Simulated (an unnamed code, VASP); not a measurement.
# SnS: VASP beside the unnamed code, part 2 of 2

One calculation is typed for both programs; each brings its own data sets and cutoff. How far apart do they land?  The cell comes out of the VASP series on this material, whose earlier steps may have relaxed, scaled or displaced it; both programs get it as it stands.

VASP 6.6.1 and the unnamed code.

So far. Step 4 (Differences): The walks stopped with 0.00 GPa left in the unnamed code and -0.02 GPa in VASP; each walk ends within a tolerance, so the volume difference is uncertain by about these residues over the bulk modulus, most in soft cells.

**5. The unnamed code: relaxation of cell and atoms, PBEsol with D3(BJ)**

Level of this step: the unnamed code beside VASP: Kohn-Sham DFT, plane waves, PBEsol with D3(BJ) (unnamed code).

The relaxed volume is the usual yardstick between codes: its relative difference is about their pressure difference at one cell divided by the bulk modulus. The cell compared in this pair holds 87.65 Å³, against 89.47 Å³ for the pair before.

The cell comes out of the VASP series on this material, whose earlier steps may have relaxed, scaled or displaced it; both programs get it as it stands.

Input file input.yaml:

```yaml
crystal:
  lattice:
    - [1.996636655, -5.5041655431, 0.0]
    - [1.996636655, 5.5041655431, 0.0]
    - [0.0, 0.0, 3.9878231226]
  atoms:
    - { symbol: Sn, position: [0.1207461771, 0.8792538229, 0.75] }
    - { symbol: Sn, position: [0.8792538229, 0.1207461771, 0.25] }
    - { symbol: S, position: [0.3553369587, 0.6446630413, 0.75] }
    - { symbol: S, position: [0.6446630413, 0.3553369587, 0.25] }
hamiltonian:
  xc: pbesol
  pseudopotentials: { kind: paw }
  dispersion: d3bj
kpoints:
  mp_grid: { grid: [6, 6, 6] }
scf:
  occupations: { method: gaussian, width: 0.03 }
relax:
  f_tol: 0.01
  max_steps: 60
  cell: { stress_tol: 0.05 }
output:
  forces: true
  stress: true
  write_density: true
  write_potential: true
  elf: true
  volumetric_format: npy
```

Run with:

```
dft run input.yaml --threads 4 --pin off --max-ram 9216MiB --backend cpu --events-out ev --progress --plain --runs-dir out
```

Numbers of over 12 decimals in the logs are rounded to 6 here.

Output:

```text
[...]
Crystal: 4 atoms, lattice volume = 87.651 Å³
Basis set: ecut = 420 eV, 1705 PW (Γ), exchange–correlation on 80×80×54 points (8 copies of the dense FFT grid, shifted against one another)
Bands: 24, of which v1, the nominal top of the filled ones, is band 20 counted from 1 (19 counted from 0)
Symmetry: 8 space group operations
[...]
k-points: 52 of 216
[...]
--- Relaxed structure (2 steps of the walk, 2 accepted, 1 SCFs on fresh bases) ---
[...]
cell:  # Å, volume = 87.7257 Å³
    - [1.995042, -5.514708, 0.0]
    - [1.995042, 5.514708, 0.0]
    - [0.0, 0.0, 3.986781]
  atoms:
    - { symbol: Sn, position: [0.120773, 0.879227, 0.750000] }
    - { symbol: Sn, position: [0.879227, 0.120773, 0.250000] }
    - { symbol: S, position: [0.354817, 0.645183, 0.750000] }
    - { symbol: S, position: [0.645183, 0.354817, 0.250000] }
[key lines of the parts left out:]
SCF converged after 4 iterations
Free energy (F): -13672.571404 eV
Fermi energy:    9.798320 eV
P = ⅓ Tr σ = 0.0032 GPa (0.032 kbar)
```

Wall time 4.7 s (4 threads of Arm Neoverse V2, shared host); peak memory 0.46 GiB; 18 s of CPU time.

**6. VASP: relaxation of cell and atoms, PBEsol with D3(BJ)**

The same cell, functional, mesh and smearing now go to VASP, with its own data sets and cutoff.

Input file INCAR:

```
SYSTEM = SnS
PREC = Accurate
ENCUT = 450
EDIFF = 1E-06
NELM = 100
ISMEAR = 0
SIGMA = 0.03
LREAL = .FALSE.
ALGO = Normal
GGA = PS
IVDW = 12
NBANDS = 26
LORBIT = 11
LWAVE = .FALSE.
LCHARG = .FALSE.
KPAR = 4
IBRION = 2
NSW = 50
ISIF = 3
EDIFFG = -0.004
```

Input file POSCAR:

```
SnS
1.0
    1.9966366550     -5.5041655431      0.0000000000
    1.9966366550      5.5041655431      0.0000000000
    0.0000000000      0.0000000000      3.9878231226
Sn S
2 2
Direct
    0.1207461771      0.8792538229      0.7500000000
    0.8792538229      0.1207461771      0.2500000000
    0.3553369587      0.6446630413      0.7500000000
    0.6446630413      0.3553369587      0.2500000000
```

Input file KPOINTS:

```
Automatic mesh
0
Gamma
6 6 6
0 0 0
```

PAW data sets: Sn_d and S (PBE family, release 64).

Run with:

```
mpirun -np 4 vasp_std
```

Output:

```text
[banner, memory and clock lines left out]
running    4 mpi-ranks, on    1 nodes
[...]
|                                                                             |
|               ----> ADVICE to this user running VASP <----                  |
|                                                                             |
|     You enforced a specific xc type in the INCAR file but a different       |
|     [... a line on the potential file left out ...]
|     I HOPE YOU KNOW WHAT YOU ARE DOING!                                     |
|                                                                             |

 LDA part: xc-table for (Slater+PW92), standard interpolation
 POSCAR, INCAR and KPOINTS ok, starting setup
[...]
entering main loop
       N       E                     dE             d eps       ncg     rms          rms(c)
DAV:   1     0.345914584131E+03    0.34591E+03   -0.18575E+04  2750   0.195E+03
DAV:   2     0.269611987080E+02   -0.31895E+03   -0.31235E+03  2768   0.470E+02
DAV:   3    -0.175576401100E+02   -0.44519E+02   -0.43683E+02  3342   0.158E+02
DAV:   4    -0.195759461540E+02   -0.20183E+01   -0.20085E+01  3188   0.345E+01
[...]
DAV:  10    -0.191176051440E+02   -0.17105E-04   -0.37222E-04  2974   0.127E-01    0.514E-02
DAV:  11    -0.191176133306E+02   -0.81866E-05   -0.73952E-05  4124   0.639E-02    0.145E-02
DAV:  12    -0.191176133231E+02    0.74733E-08   -0.63848E-06  2734   0.163E-02
   1 F= -.20472480E+02 E0= -.20472478E+02  d E =-.204725E+02
[... from here on, the cycles between the ionic steps are left out ...]
   2 F= -.20472478E+02 E0= -.20472476E+02  d E =0.201989E-05
   3 F= -.20472480E+02 E0= -.20472479E+02  d E =-.852374E-06
   4 F= -.20472483E+02 E0= -.20472481E+02  d E =-.271955E-05
   5 F= -.20472487E+02 E0= -.20472485E+02  d E =-.655532E-05
[...]
reached required accuracy - stopping structural energy minimisation
```

Parts of OUTCAR (step 6):

```text
 Edisp (eV)   -1.35438

 Edisp (eV)   -1.35429

  Total      -0.01466    -0.00542    -0.00993     0.00000     0.00000     0.00000
  in kB      -0.26787    -0.09906    -0.18149     0.00000     0.00000     0.00000
  external pressure =       -0.18 kB  Pullay stress =        0.00 kB

 POSITION                                       TOTAL-FORCE (eV/Angst)
 -----------------------------------------------------------------------------------
      1.99650      4.17671      2.99135         0.000000     -0.001121      0.000000
      1.99650     -4.17671      0.99712         0.000000      0.001121     -0.000000
      1.99650      1.59392      2.99135         0.000000      0.002728     -0.000000
      1.99650     -1.59392      0.99712         0.000000     -0.002728      0.000000
 -----------------------------------------------------------------------------------
    total drift:                                0.000000      0.000000     -0.000000

  FREE ENERGIE OF THE ION-ELECTRON SYSTEM (eV)
  ---------------------------------------------------
  free  energy   TOTEN  =       -20.4724870245 eV

  energy  without entropy=      -20.4724831087  energy(sigma->0) =      -20.47248507

[... 2 parts as in an earlier step ...]

[... 2 further parts left out ...]
[key lines of the parts left out:]
E-fermi :   7.5309
```

**7. Comparison**

What differs besides the data sets and the points named for the pairs above, as far as they apply: the unnamed code makes its cores anew for this functional, VASP keeps those of its PBE data sets; VASP leaves aspherical gradient terms in its spheres out (LASPH is not set), the unnamed code keeps them. Total energies have different zeros and are not compared.

Compared:

```csv
quantity,unnamed code,VASP,difference
volume (Å³),87.73,87.69,+0.04 %
"edge a after relaxation, in the typed setting (Å)",5.864,5.857,+0.13 %
"edge c after relaxation, in the typed setting (Å)",3.987,3.989,-0.04 %
```

The walks stopped with 0.00 GPa left in the unnamed code and -0.02 GPa in VASP; each walk ends within a tolerance, so the volume difference is uncertain by about these residues over the bulk modulus, most in soft cells.

**8. What came out**

```yaml
difference_in_edge_a_after_relaxation_in_the_typed_setting_relaxation_of_cell_and_atoms_lda: 0.046 %
difference_in_edge_a_after_relaxation_in_the_typed_setting_relaxation_of_cell_and_atoms_pbesol_with_d3_bj: 0.13 %
```

**Reading.** The difference in edge a after relaxation, in the typed setting is 0.13 % (relaxation of cell and atoms, PBEsol with D3(BJ)), within the 1.2 % picked in this series as the mark of a large difference, as far as the stopping tolerances let one tell. Differences of this kind measure data sets and numerical settings, not the functional's error against experiment.

[Lines on the potential files, build, host, timing and source positions are cut from VASP's logs without a mark.]

[Logs are printed without paths, hosts, clocks, repeated set-up lines and the standing remarks that a program may print on its own settings, such as how far it seeks lower states.]

[Hosts, paths, dates, database ids (printed as entryN), source tags and the programs' standing remarks are cut or masked in the printed files.]
